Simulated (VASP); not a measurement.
# Si (P6/mmm) in VASP: a series of runs

Runs on Si. Level: PBEsol. Tasks: single point, relaxation of cell and atoms.

Everything below comes from runs of VASP 6.6.1. Logs are shortened: lines on timing, memory, paths and dates and some standing lists are left out, and cuts for length are marked.

## Step 1: The cell of the first run

The structure is hexagonal, space group P6/mmm (No. 191). The conventional cell has a = 2.548 Å, b = 2.548 Å, c = 2.433 Å, α = 90.00°, β = 90.00°, γ = 120.00°. Within 3.2 Å of Si (site symmetry 6/mmm) lie 8 Si at 2.43 to 2.55 Å.

This isn't the form of Si at room conditions, which is diamond.

## Step 2: Single point, PBEsol

Input file INCAR:

```
ALGO = Normal
EDIFF = 1E-7
ENCUT = 520
GGA = PS
ISIF = 2
ISMEAR = 1
LASPH = True
LCHARG = False
LREAL = False
LWAVE = False
NBANDS = 8
NELM = 100
PREC = Accurate
SIGMA = 0.15
```

Input file KPOINTS:

```
k-points
0
Gamma
  12 12 11
```

Input file POSCAR:

```
Si
1.0
    2.5481116486      0.0000000000      0.0000000000
   -1.2740558243      2.2067294193      0.0000000000
    0.0000000000      0.0000000000      2.4332935100
Si
1
Direct
    0.0000000000      0.0000000000      0.0000000000
```

Potentials or basis: VASP PAW PBE potentials, release 64 (Si).

On the command line:

```
cat potpaw_PBE.64/Si/POTCAR > POTCAR
mpirun -np 1 vasp_std > vasp.out
```

OUTCAR:

```text
EDIFF = 1E-7
   ENCUT = 520
   GGA = PS
   ISIF = 2
   ISMEAR = 1
   LASPH = True
   LREAL = False
   NELM = 100
   PREC = Accurate

 ion  position               nearest neighbor table
   1  0.000  0.000  0.000-

  LATTYP: Found a hexagonal cell.
 ALAT       =     2.5481116486
 C/A-ratio  =     0.9549399106

  Lattice vectors:

 A1 = (   2.5481116486,   0.0000000000,   0.0000000000)
 A2 = (  -1.2740558243,   2.2067294193,   0.0000000000)
 A3 = (   0.0000000000,   0.0000000000,   2.4332935100)

Analysis of symmetry for initial positions (statically):
=====================================================================
 Subroutine PRICEL returns:
 Original cell was already a primitive cell.

 Routine SETGRP: Setting up the symmetry group for a
 hexagonal supercell.

 Subroutine GETGRP returns: Found 24 space group operations
 (whereof 24 operations were pure point group operations)
 out of a pool of 24 trial point group operations.

The static configuration has the point symmetry D_6h.

Analysis of symmetry for dynamics (positions and initial velocities):
=====================================================================
 Subroutine PRICEL returns:
 Original cell was already a primitive cell.

 Routine SETGRP: Setting up the symmetry group for a
 hexagonal supercell.

 Subroutine GETGRP returns: Found 24 space group operations
 (whereof 24 operations were pure point group operations)
 out of a pool of 24 trial point group operations.

The dynamic configuration has the point symmetry D_6h.

 Subroutine INISYM returns: Found 24 space group operations
 (whereof 24 operations are pure point group operations),
 and found     1 'primitive' translations

----------------------------------------------------------------------------------------

                                     Primitive cell

  volume of cell :      13.6824

  direct lattice vectors                    reciprocal lattice vectors
     2.548111649  0.000000000  0.000000000     0.392447482  0.226579659  0.000000000
    -1.274055824  2.206729419  0.000000000     0.000000000  0.453159319  0.000000000
     0.000000000  0.000000000  2.433293510     0.000000000  0.000000000  0.410965630

  length of vectors
     2.548111649  2.548111649  2.433293510     0.453159319  0.453159319  0.410965630

  position of ions in fractional coordinates (direct lattice)
     0.000000000  0.000000000  0.000000000

  ion indices of the primitive-cell ions
   primitive index   ion index
                 1           1

----------------------------------------------------------------------------------------

 KPOINTS: k-points

Automatic generation of k-mesh.
 Grid dimensions read from file:
 generate k-points for:   12   12   11

 Generating k-lattice:

  Cartesian coordinates                     Fractional coordinates (reciprocal lattice)
     0.032703957  0.018881638  0.000000000     0.083333333  0.000000000  0.000000000
     0.000000000  0.037763277  0.000000000     0.000000000  0.083333333  0.000000000
     0.000000000  0.000000000  0.037360512     0.000000000  0.000000000  0.090909091

  Length of vectors
     0.037763277  0.037763277  0.037360512

  Shift w.r.t. Gamma in fractional coordinates (k-lattice)
     0.000000000  0.000000000  0.000000000

 Subroutine IBZKPT returns following result:
 ===========================================

 Found    114 irreducible k-points:

 Following reciprocal coordinates:
            Coordinates               Weight
  0.000000  0.000000  0.000000      1.000000
  0.083333  0.000000  0.000000      6.000000
  0.166667  0.000000  0.000000      6.000000
  0.250000  0.000000  0.000000      6.000000
  0.333333 -0.000000  0.000000      6.000000
  0.416667  0.000000  0.000000      6.000000
[... 16 lines left out ...]
  0.250000  0.000000  0.090909     12.000000
  0.333333 -0.000000  0.090909     12.000000
 [... further k-points ...]
   k-points           NKPTS =    114   k-points in BZ     NKDIM =    114   number of bands    NBANDS=      8
   number of dos      NEDOS =    301   number of ions     NIONS =      1
   total plane-waves  NPLWV =   7200
   dimension x,y,z NGX =    20 NGY =   20 NGZ =   18
   dimension x,y,z NGXF=    40 NGYF=   40 NGZF=   36
   ions per type =               1
   NGX,Y,Z   is equivalent  to a cutoff of  13.05, 13.05, 12.30 a.u.
   NGXF,Y,Z  is equivalent  to a cutoff of  26.10, 26.10, 24.60 a.u.
 SYSTEM =  unknown system
   PREC   = accura    normal or accurate (medium, high low for compatibility)
   ISTART =      0    job   : 0-new  1-cont  2-samecut
   ICHARG =      2    charge: 1-file 2-atom 10-const
   ISPIN  =      1    spin polarized calculation?
   LNONCOLLINEAR =      F non collinear calculations
   LSORBIT =      F    spin-orbit coupling
   LASPH  =      T    aspherical Exc in radial PAW
   ENCUT  =  520.0 eV  38.22 Ry    6.18 a.u.   4.74  4.74  4.52*2*pi/ulx,y,z
   NELM   =    100;   NELMIN=  2; NELMDL= -5     # of ELM steps
   EDIFF  = 0.1E-06   stopping-criterion for ELM
   LREAL  =      F    real-space projection
   EDIFFG = 0.1E-05   stopping-criterion for IOM
   NSW    =      0    number of steps for IOM
   IBRION =     -1    ionic relax: 0-MD 1-quasi-New 2-CG
   NFREE  =      0    steps in history (QN), initial steepest desc. (CG)
   ISIF   =      2    stress and relaxation
   ISYM   =      2    0-nonsym 1-usesym 2-fastsym
   POTIM  = 0.5000    time-step for ionic-motion
   TEBEG  =    0.0;   TEEND  =   0.0 temperature during run
   PSTRESS=    0.0 pullay stress
   NELECT =       4.0000    total number of electrons
   NUPDOWN=      -1.0000    fix difference up-down
   EMIN   =  10.00;   EMAX   =-10.00  energy-range for DOS
   EFERMI =   0.00;   METHOD = LEGACY
   ISMEAR =     1;   SIGMA  =   0.15  broadening in eV -4-tet -1-fermi 0-gaus
   EFERMI_NEDOS =   21; number of points for ismear=-14 and -15
   IALGO  =     38    algorithm
   IMIX   =      4    mixing-type and parameters
     AMIX     =   0.40;   BMIX     =  1.00
     AMIX_MAG =   1.60;   BMIX_MAG =  1.00
  volume/ion in A,a.u.               =      13.68        92.33
  Fermi-wavevector in a.u.,A,eV,Ry     =   1.086528  2.053240 16.062256  1.180543
  Thomas-Fermi vector in A             =   2.222666
   LORBIT       =      0    0 simple, 1 ext, 2 COOP (PROOUT), +10 PAW based schemes
   GGA     = PS    functional components
   LHFCALC =     F    Hartree Fock is set to
   AEXX    =    0.0000 exact exchange contribution
   IVDW    =     0    specifies the selected vdW correction
   LEPSILON=     F    determine dielectric tensor
   LRPA    =     F    only Hartree local field effects (RPA)
 non-spin polarized calculation
 Methfessel and Paxton  Order N= 1 SIGMA  =   0.15
  energy-cutoff  :      520.00
  volume of cell :       13.68
 maximum number of plane-waves:       393
 NGX is ok and might be reduce to    20
   NGX =  9   NGY =  9   NGZ =  9

 number of electron       4.0000000 magnetization

 Free energy of the ion-electron system (eV)
  ---------------------------------------------------
  ext. energy  EPLUGINS =         0.00000000
  ---------------------------------------------------
  free energy    TOTEN  =        -5.52546578 eV

  energy without entropy =       -5.52554274  energy(sigma->0) =       -5.52549144

 E-fermi :  10.5194     XC(G=0): -11.4125

 val. band max:       10.4847516526   @ k =   0.4167   0.0000   0.4545
 cond. band min:      10.6712982828   @ k =   0.4167   0.1667   0.0000
 fundamental gap:      0.1865466302
 Fermi energy:        10.5194325151

 k-point     1 :       0.0000    0.0000    0.0000
  band No.  band energies     occupation
      1      -4.2148      2.00000
      2      17.9851      0.00000
      3      18.5891      0.00000
      4      22.0092      0.00000
      5      22.0092      0.00000
      6      23.2803      0.00000
      7      23.2803      0.00000
      8      28.8163      0.00000

 k-point     2 :       0.0833    0.0000    0.0000
  band No.  band energies     occupation
      1      -4.0080      2.00000
      2      17.4279      0.00000
      3      18.7626      0.00000
      4      20.2244      0.00000
      5      20.6004      0.00000
      6      23.5787      0.00000
      7      25.0434      0.00000
      8      30.8235      0.00000

 k-point     3 :       0.1667    0.0000    0.0000
  band No.  band energies     occupation
      1      -3.3892      2.00000
      2      14.9841      0.00000
      3      18.9460      0.00000
      4      19.0513      0.00000
      5      19.2826      0.00000
      6      23.6412      0.00000
      7      27.6478      0.00000
      8      33.0266      0.00000

 k-point     4 :       0.2500    0.0000    0.0000
  band No.  band energies     occupation
      1      -2.3627      2.00000
      2      11.7175     -0.00000
      3      17.8287      0.00000
      4      18.3199      0.00000
      5      20.1457      0.00000
      6      24.1482      0.00000
      7      30.5978      0.00000
      8      32.2656      0.00000

 k-point     5 :       0.3333   -0.0000    0.0000
  band No.  band energies     occupation
      1      -0.9359      2.00000
      2       8.5466      2.00000
      3      16.9531      0.00000
      4      17.7837      0.00000
      5      21.3417      0.00000
      6      25.2627      0.00000
      7      29.6521      0.00000
      8      33.5661      0.00000
[... 177 lines left out ...]
 k-point    22 :       0.1667    0.0000    0.0909
  band No.  band energies     occupation
      1      -3.1910      2.00000
      2      14.4606      0.00000
      3      16.7832      0.00000
      4      19.2138      0.00000
      5      21.0852      0.00000
      6      24.9893      0.00000
      7      27.7870      0.00000
      8      32.2923      0.00000

 k-point    23 :       0.2500    0.0000    0.0909
  band No.  band energies     occupation
      1      -2.1654      2.00000
      2      11.8190     -0.00000
      3      16.5699      0.00000
      4      17.9933      0.00000
      5      20.3908      0.00000
      6      26.0657      0.00000
      7      30.2704      0.00000
      8      30.7133      0.00000

 k-point    24 :       0.3333   -0.0000    0.0909
  band No.  band energies     occupation
      1      -0.7401      2.00000
      2       8.7134      2.00000
      3      16.9786      0.00000
      4      17.1191      0.00000
      5      20.3243      0.00000
      6      27.2233      0.00000
      7      27.8539      0.00000
      8      33.6462      0.00000

 [... further k-points ...]
[... 5 lines left out ...]
  --------------------------------------------------------------------------------------
  -------------------------------------------------------------------------------------
  Total        0.8730546      0.8730546      0.8739814      0.0000000      0.0000000      0.0000000
  in kB      102.2327248    102.2327248    102.3412577      0.0000000      0.0000000      0.0000000
  external PRESSURE =     102.2689025 kB  Pullay stress =       0.0000000 kB

 VOLUME and BASIS-vectors are now :
 -----------------------------------------------------------------------------
  energy-cutoff  :      520.00
  volume of cell :       13.68
      direct lattice vectors                 reciprocal lattice vectors
     2.548111649  0.000000000  0.000000000     0.392447482  0.226579659  0.000000000
    -1.274055824  2.206729419  0.000000000     0.000000000  0.453159319  0.000000000
     0.000000000  0.000000000  2.433293510     0.000000000  0.000000000  0.410965630

 POSITION                                       TOTAL-FORCE (eV/Angst)
 -----------------------------------------------------------------------------------
      0.00000      0.00000      0.00000         0.000000      0.000000      0.000000
 -----------------------------------------------------------------------------------
    total drift:                               -0.000000     -0.000000      0.000000

  FREE ENERGIE OF THE ION-ELECTRON SYSTEM (eV)
  ---------------------------------------------------
  free  energy   TOTEN  =        -5.5254657837 eV

  energy  without entropy=       -5.5255427393  energy(sigma->0) =       -5.52549144
```

Wall time 6.2 s (1 thread of Intel Xeon Platinum 8488C (Sapphire Rapids), shared host); peak memory 0.12 GiB.

Results:

```
Free energy            : -5.5255 eV
Pressure               : 10.2 GPa
Band gap on the k mesh : zero (bands 2 and 3 overlap by 12.33 eV)
```

Levels at points of the mesh, in eV from the Fermi level:
```tsv
k point	band 1	band 2	band 3	band 4	band 5
(0.00, 0.00, 0.00)	-14.73	7.47	8.07	11.49	11.49
(0.50, 0.00, 0.00)	-7.65	-7.22	5.73	6.75	13.52
```

Caveat: the cell stands under pressure; the PAW data sets were made with another functional, which shifts forces and pressure a little.

(Continued in part 2 of 2.)
